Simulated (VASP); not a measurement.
# AlIr in VASP: notebook

Runs on AlIr. Level: PBEsol. Tasks: single point.

All numbers are computed with VASP 6.6.1; they aren't measurements. Logs are shortened: lines on timing, memory, paths and dates and some standing lists are left out, and cuts for length are marked.

### Step 1. The cell of the first run

The structure is cubic, space group Pm-3m (No. 221). Conventional cell: a = 2.995 Å, b = 2.995 Å, c = 2.995 Å, α = 90.00°, β = 90.00°, γ = 90.00°. Within 3.4 Å of Al (site symmetry m-3m) lie 8 Ir at 2.59 Å and 6 Al at 2.99 Å. Ir (site symmetry m-3m) has 8 Al at 2.59 Å and 6 Ir at 2.99 Å within 3.4 Å.

### Step 2. Single point, PBEsol

The input, INCAR:

```
SYSTEM = AlIr
ALGO     = Normal         ! electronic algorithm
EDIFF    = 1E-6           ! SCF threshold, eV
ENCUT    = 500            ! plane-wave cutoff, eV
GGA      = PS             ! functional
GGA_COMPAT= .FALSE.      
ISIF     = 2              ! what is computed and relaxed
ISMEAR   = -1             ! smearing method
LASPH    = .TRUE.         ! aspherical terms in the spheres
LCHARG   = .FALSE.        ! write CHGCAR
LREAL    = .FALSE.        ! projectors in reciprocal space
LWAVE    = .FALSE.        ! write WAVECAR
NBANDS   = 13             ! bands
NELM     = 120            ! most SCF steps
PREC     = Accurate       ! precision mode
SIGMA    = 0.1            ! smearing width, eV
```

The input, KPOINTS:

```
k-points
0
G
  4 4 4
  0 0 0
```

The input, POSCAR:

```
AlIr
1.0
    2.9945500000      0.0000000000      0.0000000000
    0.0000000000      2.9945500000      0.0000000000
    0.0000000000      0.0000000000      2.9945500000
Al Ir
1 1
Direct
    0.0000000000      0.0000000000      0.0000000000
    0.5000000000      0.5000000000      0.5000000000
```

Potentials or basis: VASP PAW PBE potentials, release 64 (Al, Ir).

The run is started by

```
> cat potpaw_PBE.64/Al/POTCAR potpaw_PBE.64/Ir/POTCAR > POTCAR
> mpirun -np 1 vasp_std > vasp.out
```

OUTCAR:

```text
SYSTEM = AlIr
   EDIFF = 1E-6
   ENCUT = 500
   GGA = PS
   ISIF = 2
   ISMEAR = -1
   LASPH = .TRUE.
   LREAL = .FALSE.
   NELM = 120
   PREC = Accurate

 ion  position               nearest neighbor table
   1  0.000  0.000  0.000-   2 2.59   2 2.59   2 2.59   2 2.59   2 2.59   2 2.59   2 2.59   2 2.59

   2  0.500  0.500  0.500-   1 2.59   1 2.59   1 2.59   1 2.59   1 2.59   1 2.59   1 2.59   1 2.59

  LATTYP: Found a simple cubic cell.
 ALAT       =     2.9945500000

  Lattice vectors:

 A1 = (   2.9945500000,   0.0000000000,   0.0000000000)
 A2 = (   0.0000000000,   2.9945500000,   0.0000000000)
 A3 = (   0.0000000000,   0.0000000000,   2.9945500000)

Analysis of symmetry for initial positions (statically):
=====================================================================
 Subroutine PRICEL returns:
 Original cell was already a primitive cell.

 Routine SETGRP: Setting up the symmetry group for a
 simple cubic supercell.

 Subroutine GETGRP returns: Found 48 space group operations
 (whereof 48 operations were pure point group operations)
 out of a pool of 48 trial point group operations.

The static configuration has the point symmetry O_h .

Analysis of symmetry for dynamics (positions and initial velocities):
=====================================================================
 Subroutine PRICEL returns:
 Original cell was already a primitive cell.

 Routine SETGRP: Setting up the symmetry group for a
 simple cubic supercell.

 Subroutine GETGRP returns: Found 48 space group operations
 (whereof 48 operations were pure point group operations)
 out of a pool of 48 trial point group operations.

The dynamic configuration has the point symmetry O_h .

 Subroutine INISYM returns: Found 48 space group operations
 (whereof 48 operations are pure point group operations),
 and found     1 'primitive' translations

----------------------------------------------------------------------------------------

                                     Primitive cell

  volume of cell :      26.8531

  direct lattice vectors                    reciprocal lattice vectors
     2.994550000  0.000000000  0.000000000     0.333939991  0.000000000  0.000000000
     0.000000000  2.994550000  0.000000000     0.000000000  0.333939991  0.000000000
     0.000000000  0.000000000  2.994550000     0.000000000  0.000000000  0.333939991

  length of vectors
     2.994550000  2.994550000  2.994550000     0.333939991  0.333939991  0.333939991

  position of ions in fractional coordinates (direct lattice)
     0.000000000  0.000000000  0.000000000
     0.500000000  0.500000000  0.500000000

[... 72 lines left out ...]
   NELECT =      12.0000    total number of electrons
   NUPDOWN=      -1.0000    fix difference up-down
   EMIN   =  10.00;   EMAX   =-10.00  energy-range for DOS
   EFERMI =   0.00;   METHOD = LEGACY
   ISMEAR =    -1;   SIGMA  =   0.10  broadening in eV -4-tet -1-fermi 0-gaus
   EFERMI_NEDOS =   21; number of points for ismear=-14 and -15
   IALGO  =     38    algorithm
   IMIX   =      4    mixing-type and parameters
     AMIX     =   0.40;   BMIX     =  1.00
     AMIX_MAG =   1.60;   BMIX_MAG =  1.00
  volume/ion in A,a.u.               =      13.43        90.61
  Fermi-wavevector in a.u.,A,eV,Ry     =   1.251614  2.365207 21.314031  1.566537
  Thomas-Fermi vector in A             =   2.385553
   LORBIT       =      0    0 simple, 1 ext, 2 COOP (PROOUT), +10 PAW based schemes
   GGA     = PS    functional components
   LHFCALC =     F    Hartree Fock is set to
   AEXX    =    0.0000 exact exchange contribution
   IVDW    =     0    specifies the selected vdW correction
   LEPSILON=     F    determine dielectric tensor
   LRPA    =     F    only Hartree local field effects (RPA)
 non-spin polarized calculation
  energy-cutoff  :      500.00
  volume of cell :       26.85
 maximum number of plane-waves:       691
 NGX is ok and might be reduce to    24
   NGX = 11   NGY = 11   NGZ = 11

 number of electron      12.0000000 magnetization

 Free energy of the ion-electron system (eV)
  ---------------------------------------------------
  ext. energy  EPLUGINS =         0.00000000
  ---------------------------------------------------
  free energy    TOTEN  =       -15.51846798 eV

  energy without entropy =      -15.46394467  energy(sigma->0) =      -15.49120633

 E-fermi :  10.6709     XC(G=0): -12.7284

 val. band max:       10.6022024212   @ k =   0.5000   0.5000   0.5000
 cond. band min:      10.6829747826   @ k =   0.5000   0.5000   0.2500
 fundamental gap:      0.0807723614
 Fermi energy:        10.6708716794

 k-point     1 :       0.0000    0.0000    0.0000
  band No.  band energies     occupation
      1      -1.5500      2.00000
      2       4.8835      2.00000
      3       4.8835      2.00000
      4       8.9669      2.00000
      5       8.9669      2.00000
      6       8.9669      2.00000
      7      15.0187      0.00000
      8      15.0187      0.00000
      9      15.0187      0.00000
     10      20.6336      0.00000
     11      20.6336      0.00000
     12      22.2738      0.00000
     13      29.1411      0.00000
[... 130 lines left out ...]
  band No.  band energies     occupation
      1       3.9818      2.00000
      2       3.9818      2.00000
      3       3.9818      2.00000
      4      10.6022      1.33049
      5      10.6022      1.33046
      6      11.8307      0.00002
      7      12.7272      0.00000
      8      12.7272      0.00000
      9      12.7272      0.00000
     10      17.2166      0.00000
     11      18.4082      0.00000
     12      18.4082      0.00000
     13      18.4082      0.00000

------------------------ aborting loop because EDIFF is reached ----------------------------------------

  FORCE on cell =-STRESS in cart. coord.  units (eV):
  Direction    XX          YY          ZZ          XY          YZ          ZX
  --------------------------------------------------------------------------------------
  -------------------------------------------------------------------------------------
  Total        0.3093408      0.3093408      0.3093408      0.0000000     -0.0000000      0.0000000
  in kB       18.4566593     18.4566593     18.4566593      0.0000000     -0.0000000      0.0000000
  external PRESSURE =      18.4566593 kB  Pullay stress =       0.0000000 kB

 VOLUME and BASIS-vectors are now :
 -----------------------------------------------------------------------------
  energy-cutoff  :      500.00
  volume of cell :       26.85
      direct lattice vectors                 reciprocal lattice vectors
     2.994550000  0.000000000  0.000000000     0.333939991  0.000000000  0.000000000
     0.000000000  2.994550000  0.000000000     0.000000000  0.333939991  0.000000000
     0.000000000  0.000000000  2.994550000     0.000000000  0.000000000  0.333939991

 POSITION                                       TOTAL-FORCE (eV/Angst)
 -----------------------------------------------------------------------------------
      0.00000      0.00000      0.00000         0.000000      0.000000      0.000000
      1.49727      1.49727      1.49727         0.000000      0.000000      0.000000
 -----------------------------------------------------------------------------------
    total drift:                                0.000000     -0.000000     -0.000000

  FREE ENERGIE OF THE ION-ELECTRON SYSTEM (eV)
  ---------------------------------------------------
  free  energy   TOTEN  =       -15.5184679840 eV

  energy  without entropy=      -15.4639446728  energy(sigma->0) =      -15.49120633
```

OSZICAR:

```text
N       E                     dE             d eps       ncg     rms          rms(c)
DAV:   1     0.480167322019E+02    0.48017E+02   -0.48713E+03   268   0.773E+02
DAV:   2    -0.145201271521E+02   -0.62537E+02   -0.55924E+02   275   0.188E+02
DAV:   3    -0.163364107722E+02   -0.18163E+01   -0.18055E+01   310   0.339E+01
DAV:   4    -0.163626511298E+02   -0.26240E-01   -0.26234E-01   310   0.404E+00
DAV:   5    -0.163635009702E+02   -0.84984E-03   -0.84982E-03   320   0.781E-01    0.143E+01
DAV:   6    -0.156195606088E+02    0.74394E+00   -0.34084E+00   310   0.176E+01    0.331E+00
DAV:   7    -0.155491178346E+02    0.70443E-01   -0.18342E-01   308   0.452E+00    0.250E+00
DAV:   8    -0.155202012274E+02    0.28917E-01   -0.25369E-02   305   0.155E+00    0.398E-01
DAV:   9    -0.155184717239E+02    0.17295E-02   -0.22254E-03   310   0.436E-01    0.136E-01
DAV:  10    -0.155184678620E+02    0.38619E-05   -0.53275E-05   315   0.526E-02    0.298E-02
DAV:  11    -0.155184679840E+02   -0.12199E-06   -0.34725E-06   300   0.188E-02
   1 F= -.15518468E+02 E0= -.15491206E+02  d E =-.545233E-01
```

It took 5.8 s on 1 thread of Intel Xeon 8259CL, shared host; peak memory 0.14 GiB.

Results:

```
Free energy            : -15.5185 eV
Pressure               : 1.8 GPa
Band gap on the k mesh : zero (band 6 reaches 11.83 eV, above the bottom of band 7 at 10.49 eV)
```

Caveat: the k points lie up to 0.52 Å⁻¹ apart; the PAW data sets were made with another functional, which shifts forces and pressure a little; spin-orbit coupling is left out, which moves the levels of the heavy elements.

### Step 3. Single point, PBEsol

The input, INCAR:

```
ALGO     = Normal         # electronic algorithm
EDIFF    = 1E-6           # SCF threshold, eV
ENCUT    = 500            # plane-wave cutoff, eV
GGA      = PS             # functional
GGA_COMPAT= False        
ISIF     = 2              # what is computed and relaxed
ISMEAR   = -1             # smearing method
LASPH    = True           # aspherical terms in the spheres
LCHARG   = True           # write CHGCAR
LELF     = True           # ELF
LREAL    = False          # projectors in reciprocal space
LVHAR    = True         
LWAVE    = False          # write WAVECAR
NBANDS   = 13             # bands
NELM     = 120            # most SCF steps
PREC     = Accurate       # precision mode
SIGMA    = 0.1            # smearing width, eV
```

The input, KPOINTS:

```
k-points
0
Gamma
  4 4 4
```

The input, POSCAR:

```
AlIr
1.0
    2.9945500000      0.0000000000      0.0000000000
    0.0000000000      2.9945500000      0.0000000000
    0.0000000000      0.0000000000      2.9945500000
Al Ir
1 1
Direct
   -0.0002333947     -0.0016936525      0.0000221036
    0.5000327617      0.5002377383      0.4999968973
```

Potentials or basis: VASP PAW PBE potentials, release 64 (Al, Ir).

The run is started by

```
> cat potpaw_PBE.64/Al/POTCAR potpaw_PBE.64/Ir/POTCAR > POTCAR
> mpirun -np 1 vasp_std > vasp.out
```

Run time: 12 s. Hardware: 1 thread of Intel Xeon 8259CL, shared host; peak memory 0.15 GiB.

It converged, with:

* Free energy: -15.5183 eV
* Pressure: 1.8 GPa
* Largest force: 0.044 eV/Å
* Band gap on the k mesh: zero (band 6 reaches 11.83 eV, above the bottom of band 7 at 10.49 eV)

Forces in eV/Å, atoms in the order of the input:
```
Al   0.006  0.043 -0.001
Ir  -0.006 -0.043  0.001
```

Levels at points of the mesh, in eV from the Fermi level:
```
           k point  band 2  band 3  band 4  band 5  band 6  band 7  band 8  band 9  band 10  band 11
(0.00, 0.00, 0.00)   -5.79   -5.79   -1.70   -1.70   -1.70    4.35    4.35    4.35     9.96     9.96
(0.50, 0.00, 0.00)   -7.22   -5.00   -3.64   -3.64   -1.42    0.32    6.03    9.21     9.21    11.64
(0.00, 0.50, 0.00)   -7.22   -5.00   -3.64   -3.64   -1.42    0.32    6.03    9.21     9.21    11.65
(0.00, 0.00, 0.50)   -7.22   -5.00   -3.64   -3.64   -1.42    0.32    6.03    9.21     9.21    11.64
(0.50, 0.50, 0.00)   -5.69   -3.19   -3.19   -3.18   -3.18   -0.18    2.28    5.24     9.17    12.81
(0.00, 0.50, 0.50)   -5.69   -3.19   -3.19   -3.18   -3.18   -0.18    2.28    5.24     9.17    12.81
(0.50, 0.00, 0.50)   -5.69   -3.20   -3.20   -3.18   -3.18   -0.18    2.28    5.24     9.17    12.81
(0.50, 0.50, 0.50)   -6.69   -6.69   -0.07   -0.07    1.16    2.06    2.06    2.06     6.55     7.74
```

Caveat: the k points lie up to 0.52 Å⁻¹ apart; the PAW data sets were made with another functional, which shifts forces and pressure a little; spin-orbit coupling is left out, which moves the levels of the heavy elements.
